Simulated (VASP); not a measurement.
# BeHg2 (P6/mmm) in VASP: single point with PBE

Aim: the single point of BeHg2 with PBE.

All numbers are computed with VASP 6.6.1; they aren't measurements. Logs are shortened: lines on timing, memory, paths and dates and some standing lists are left out, and cuts for length are marked.

### 1 The cell of the first run

The structure is hexagonal, space group P6/mmm (No. 191). The conventional cell has a = 4.578 Å, b = 4.578 Å, c = 3.313 Å, α = 90.00°, β = 90.00°, γ = 120.00°. Be (site symmetry 6/mmm) has 12 Hg at 3.12 Å and 2 Be at 3.31 Å within 4.1 Å. Hg (site symmetry -6m2) has 5 Hg at 2.64 to 3.31 Å and 6 Be at 3.12 Å within 3.5 Å.

### 2 Single point, PBE (Ca replaced by Be, lengths x 0.891, strained)

Input file INCAR:

```
ALGO = Normal
EDIFF = 1E-6
ENCUT = 600
GGA = PE
GGA_COMPAT = F
ISIF = 2
ISMEAR = 0
LASPH = T
LCHARG = F
LREAL = F
LWAVE = F
NBANDS = 28
NELM = 120
PREC = Accurate
SIGMA = 0.1
```

Input file KPOINTS:

```
k-points
0
Gamma
  12 12 12
```

Input file POSCAR:

```
BeHg2
1.0
    4.5782418235      0.0000000000      0.0000000000
   -2.2891209117      3.9648737238      0.0000000000
    0.0000000000      0.0000000000      3.3127634483
Be Hg
1 2
Direct
    0.0000000000      0.0000000000      0.0000000000
    0.3333333300      0.6666666700      0.5000000000
    0.6666666700      0.3333333300      0.5000000000
```

Potentials or basis: VASP PAW PBE potentials, release 64 (Be, Hg_sv_GW).

Run with:

```console
$ cat potpaw_PBE.64/Be/POTCAR potpaw_PBE.64/Hg_sv_GW/POTCAR > POTCAR
$ mpirun -np 1 vasp_std > vasp.out
```

OUTCAR:

```text
EDIFF = 1E-6
   ENCUT = 600
   GGA = PE
   ISIF = 2
   ISMEAR = 0
   LASPH = T
   LREAL = F
   NELM = 120
   PREC = Accurate

 ion  position               nearest neighbor table
   1  0.000  0.000  0.000-
   2  0.333  0.667  0.500-   3 2.64   3 2.64   3 2.64
   3  0.667  0.333  0.500-   2 2.64   2 2.64   2 2.64

  LATTYP: Found a hexagonal cell.
 ALAT       =     4.5782418235
 C/A-ratio  =     0.7235885687

  Lattice vectors:

 A1 = (   4.5782418235,   0.0000000000,   0.0000000000)
 A2 = (  -2.2891209117,   3.9648737238,   0.0000000000)
 A3 = (   0.0000000000,   0.0000000000,   3.3127634483)

Analysis of symmetry for initial positions (statically):
=====================================================================
 Subroutine PRICEL returns:
 Original cell was already a primitive cell.

 Routine SETGRP: Setting up the symmetry group for a
 hexagonal supercell.

 Subroutine GETGRP returns: Found 24 space group operations
 (whereof 24 operations were pure point group operations)
 out of a pool of 24 trial point group operations.

The static configuration has the point symmetry D_6h.

Analysis of symmetry for dynamics (positions and initial velocities):
=====================================================================
 Subroutine PRICEL returns:
 Original cell was already a primitive cell.

 Routine SETGRP: Setting up the symmetry group for a
 hexagonal supercell.

 Subroutine GETGRP returns: Found 24 space group operations
 (whereof 24 operations were pure point group operations)
 out of a pool of 24 trial point group operations.

The dynamic configuration has the point symmetry D_6h.

 Subroutine INISYM returns: Found 24 space group operations
 (whereof 24 operations are pure point group operations),
 and found     1 'primitive' translations

----------------------------------------------------------------------------------------

                                     Primitive cell

  volume of cell :      60.1338

  direct lattice vectors                    reciprocal lattice vectors
     4.578241823  0.000000000  0.000000000     0.218424460  0.126107421  0.000000000
    -2.289120912  3.964873724  0.000000000     0.000000000  0.252214842  0.000000000
     0.000000000  0.000000000  3.312763448     0.000000000  0.000000000  0.301862785

  length of vectors
     4.578241823  4.578241823  3.312763448     0.252214842  0.252214842  0.301862785

  position of ions in fractional coordinates (direct lattice)
     0.000000000  0.000000000  0.000000000
     0.333333330  0.666666670  0.500000000
     0.666666670  0.333333330  0.500000000

  ion indices of the primitive-cell ions
   primitive index   ion index
                 1           1
                 2           2
                 3           3

----------------------------------------------------------------------------------------

 KPOINTS: k-points

Automatic generation of k-mesh.
 Grid dimensions read from file:
 generate k-points for:   12   12   12

 Generating k-lattice:

  Cartesian coordinates                     Fractional coordinates (reciprocal lattice)
     0.018202038  0.010508952  0.000000000     0.083333333  0.000000000  0.000000000
     0.000000000  0.021017904  0.000000000     0.000000000  0.083333333  0.000000000
     0.000000000  0.000000000  0.025155232     0.000000000  0.000000000  0.083333333

  Length of vectors
     0.021017904  0.021017904  0.025155232

  Shift w.r.t. Gamma in fractional coordinates (k-lattice)
     0.000000000  0.000000000  0.000000000

 Subroutine IBZKPT returns following result:
 ===========================================

 Found    133 irreducible k-points:

 Following reciprocal coordinates:
            Coordinates               Weight
  0.000000  0.000000  0.000000      1.000000
  0.083333  0.000000  0.000000      6.000000
  0.166667  0.000000  0.000000      6.000000
  0.250000  0.000000  0.000000      6.000000
  0.333333  0.000000  0.000000      6.000000
  0.416667  0.000000  0.000000      6.000000
[... 16 lines left out ...]
  0.250000  0.000000  0.083333     12.000000
  0.333333  0.000000  0.083333     12.000000
 [... further k-points ...]
   k-points           NKPTS =    133   k-points in BZ     NKDIM =    133   number of bands    NBANDS=     28
   number of dos      NEDOS =    301   number of ions     NIONS =      3
   total plane-waves  NPLWV =  44800
   dimension x,y,z NGX =    40 NGY =   40 NGZ =   28
   dimension x,y,z NGXF=    80 NGYF=   80 NGZF=   56
   ions per type =               1   2
   NGX,Y,Z   is equivalent  to a cutoff of  14.52, 14.52, 14.05 a.u.
   NGXF,Y,Z  is equivalent  to a cutoff of  29.05, 29.05, 28.10 a.u.
 SYSTEM =  unknown system
   PREC   = accura    normal or accurate (medium, high low for compatibility)
   ISTART =      0    job   : 0-new  1-cont  2-samecut
   ICHARG =      2    charge: 1-file 2-atom 10-const
   ISPIN  =      1    spin polarized calculation?
   LNONCOLLINEAR =      F non collinear calculations
   LSORBIT =      F    spin-orbit coupling
   LASPH  =      T    aspherical Exc in radial PAW
   ENCUT  =  600.0 eV  44.10 Ry    6.64 a.u.   9.14  9.14  6.62*2*pi/ulx,y,z
   NELM   =    120;   NELMIN=  2; NELMDL= -5     # of ELM steps
   EDIFF  = 0.1E-05   stopping-criterion for ELM
   LREAL  =      F    real-space projection
   EDIFFG = 0.1E-04   stopping-criterion for IOM
   NSW    =      0    number of steps for IOM
   IBRION =     -1    ionic relax: 0-MD 1-quasi-New 2-CG
   NFREE  =      0    steps in history (QN), initial steepest desc. (CG)
   ISIF   =      2    stress and relaxation
   ISYM   =      2    0-nonsym 1-usesym 2-fastsym
   POTIM  = 0.5000    time-step for ionic-motion
   TEBEG  =    0.0;   TEEND  =   0.0 temperature during run
   PSTRESS=    0.0 pullay stress
   NELECT =      42.0000    total number of electrons
   NUPDOWN=      -1.0000    fix difference up-down
   EMIN   =  10.00;   EMAX   =-10.00  energy-range for DOS
   EFERMI =   0.00;   METHOD = LEGACY
   ISMEAR =     0;   SIGMA  =   0.10  broadening in eV -4-tet -1-fermi 0-gaus
   EFERMI_NEDOS =   21; number of points for ismear=-14 and -15
   IALGO  =     38    algorithm
   IMIX   =      4    mixing-type and parameters
     AMIX     =   0.40;   BMIX     =  1.00
     AMIX_MAG =   1.60;   BMIX_MAG =  1.00
  volume/ion in A,a.u.               =      20.04       135.27
  Fermi-wavevector in a.u.,A,eV,Ry     =   1.452508  2.744841 28.705278  2.109778
  Thomas-Fermi vector in A             =   2.569882
   LORBIT       =      0    0 simple, 1 ext, 2 COOP (PROOUT), +10 PAW based schemes
   GGA     = PE    functional components
   LHFCALC =     F    Hartree Fock is set to
   AEXX    =    0.0000 exact exchange contribution
   IVDW    =     0    specifies the selected vdW correction
   LEPSILON=     F    determine dielectric tensor
   LRPA    =     F    only Hartree local field effects (RPA)
 non-spin polarized calculation
 Gauss-broadening in eV      SIGMA  =   0.10
  energy-cutoff  :      600.00
  volume of cell :       60.13
 maximum number of plane-waves:      2025
 NGX is ok and might be reduce to    40
   NGX = 19   NGY = 19   NGZ = 13

 number of electron      41.9999996 magnetization

 Free energy of the ion-electron system (eV)
  ---------------------------------------------------
  ext. energy  EPLUGINS =         0.00000000
  ---------------------------------------------------
  free energy    TOTEN  =        -1.69471175 eV

  energy without entropy =       -1.69057718  energy(sigma->0) =       -1.69264446

 E-fermi :   6.0095     XC(G=0): -10.8491

 val. band max:        6.0070515710   @ k =   0.0833   0.0833   0.1667
 cond. band min:       6.0135424075   @ k =   0.2500   0.0833   0.3333
 fundamental gap:      0.0064908365
 Fermi energy:         6.0094709623

 k-point     1 :       0.0000    0.0000    0.0000
  band No.  band energies     occupation
      1    -109.6760      2.00000
      2    -109.6610      2.00000
      3     -58.1076      2.00000
      4     -58.1076      2.00000
      5     -57.9650      2.00000
      6     -57.9542      2.00000
[... 20 lines left out ...]
     27      15.1647      0.00000
     28      16.2774      0.00000

 k-point     2 :       0.0833    0.0000    0.0000
  band No.  band energies     occupation
      1    -109.6758      2.00000
      2    -109.6612      2.00000
      3     -58.1083      2.00000
      4     -58.1056      2.00000
      5     -57.9646      2.00000
      6     -57.9563      2.00000
[... 20 lines left out ...]
     27      15.1764      0.00000
     28      16.0859      0.00000

 k-point     3 :       0.1667    0.0000    0.0000
  band No.  band energies     occupation
      1    -109.6752      2.00000
      2    -109.6619      2.00000
      3     -58.1101      2.00000
      4     -58.0997      2.00000
      5     -57.9633      2.00000
      6     -57.9622      2.00000
[... 20 lines left out ...]
     27      15.2085      0.00000
     28      15.6340      0.00000

 k-point     4 :       0.2500    0.0000    0.0000
  band No.  band energies     occupation
      1    -109.6741      2.00000
      2    -109.6629      2.00000
      3     -58.1126      2.00000
      4     -58.0907      2.00000
      5     -57.9713      2.00000
      6     -57.9614      2.00000
[... 578 lines left out ...]
     27      14.9066      0.00000
     28      16.1599      0.00000

 k-point    23 :       0.2500    0.0000    0.0833
  band No.  band energies     occupation
      1    -109.6741      2.00000
      2    -109.6629      2.00000
      3     -58.1125      2.00000
      4     -58.0906      2.00000
      5     -57.9713      2.00000
      6     -57.9622      2.00000
[... 20 lines left out ...]
     27      14.6107      0.00000
     28      15.9811      0.00000

 k-point    24 :       0.3333    0.0000    0.0833
  band No.  band energies     occupation
      1    -109.6728      2.00000
      2    -109.6642      2.00000
      3     -58.1149      2.00000
      4     -58.0800      2.00000
      5     -57.9820      2.00000
      6     -57.9598      2.00000
[... 20 lines left out ...]
     27      15.2151      0.00000
     28      15.7883      0.00000

 [... further k-points ...]

------------------------ aborting loop because EDIFF is reached ----------------------------------------

  FORCE on cell =-STRESS in cart. coord.  units (eV):
  Direction    XX          YY          ZZ          XY          YZ          ZX
  --------------------------------------------------------------------------------------
  -------------------------------------------------------------------------------------
  Total        3.0948128      3.0948128     -1.3544993      0.0000000     -0.0000000     -0.0000000
  in kB       82.4567955     82.4567955    -36.0886673      0.0000000     -0.0000000     -0.0000000
  external PRESSURE =      42.9416412 kB  Pullay stress =       0.0000000 kB

 VOLUME and BASIS-vectors are now :
 -----------------------------------------------------------------------------
  energy-cutoff  :      600.00
  volume of cell :       60.13
      direct lattice vectors                 reciprocal lattice vectors
     4.578241823  0.000000000  0.000000000     0.218424460  0.126107421  0.000000000
    -2.289120912  3.964873724  0.000000000     0.000000000  0.252214842  0.000000000
     0.000000000  0.000000000  3.312763448     0.000000000  0.000000000  0.301862785

 POSITION                                       TOTAL-FORCE (eV/Angst)
 -----------------------------------------------------------------------------------
      0.00000      0.00000      0.00000        -0.000000      0.000000      0.000000
     -0.00000      2.64325      1.65638        -0.000000      0.000000      0.000000
      2.28912      1.32162      1.65638         0.000000      0.000000      0.000000
 -----------------------------------------------------------------------------------
    total drift:                                0.000000     -0.000000      0.000000

  FREE ENERGIE OF THE ION-ELECTRON SYSTEM (eV)
  ---------------------------------------------------
  free  energy   TOTEN  =        -1.6947117472 eV

  energy  without entropy=       -1.6905771776  energy(sigma->0) =       -1.69264446
```

It took 4 min on 1 thread of Intel Xeon Platinum 8259CL at 2.50GHz (Skylake/Cascade Lake), shared host; peak memory 0.41 GiB.

What came out:

| Quantity | Value |
| --- | --- |
| Free energy | -1.6947 eV |
| Pressure | 4.3 GPa |
| Band gap on the k mesh | zero (bands 21 and 22 overlap by 3.86 eV) |

Levels at points of the mesh, in eV from the Fermi level:
| k point | band 17 | band 18 | band 19 | band 20 | band 21 | band 22 | band 23 | band 24 | band 25 | band 26 |
| --- | --- | --- | --- | --- | --- | --- | --- | --- | --- | --- |
| (0.00, 0.00, 0.00) | -7.34 | -6.58 | -6.58 | 0.94 | 1.73 | 1.73 | 2.07 | 2.13 | 2.13 | 3.42 |
| (0.50, 0.00, 0.00) | -6.43 | -6.35 | -6.31 | -5.31 | -1.76 | 0.27 | 5.16 | 5.67 | 7.97 | 8.23 |
| (0.00, 0.00, 0.50) | -6.99 | -6.07 | -5.07 | -4.36 | 2.69 | 3.04 | 3.04 | 4.89 | 4.91 | 4.93 |
| (0.50, 0.00, 0.50) | -6.26 | -6.01 | -3.46 | -3.29 | -1.62 | -0.69 | 1.81 | 2.64 | 2.73 | 3.06 |

Caveat: the cell differs from its parent crystal (Ca replaced by Be, lengths x 0.891, strained); the stress differs along the axes, from -4 to 8 GPa; spin-orbit coupling is left out, which moves the levels of the heavy elements.
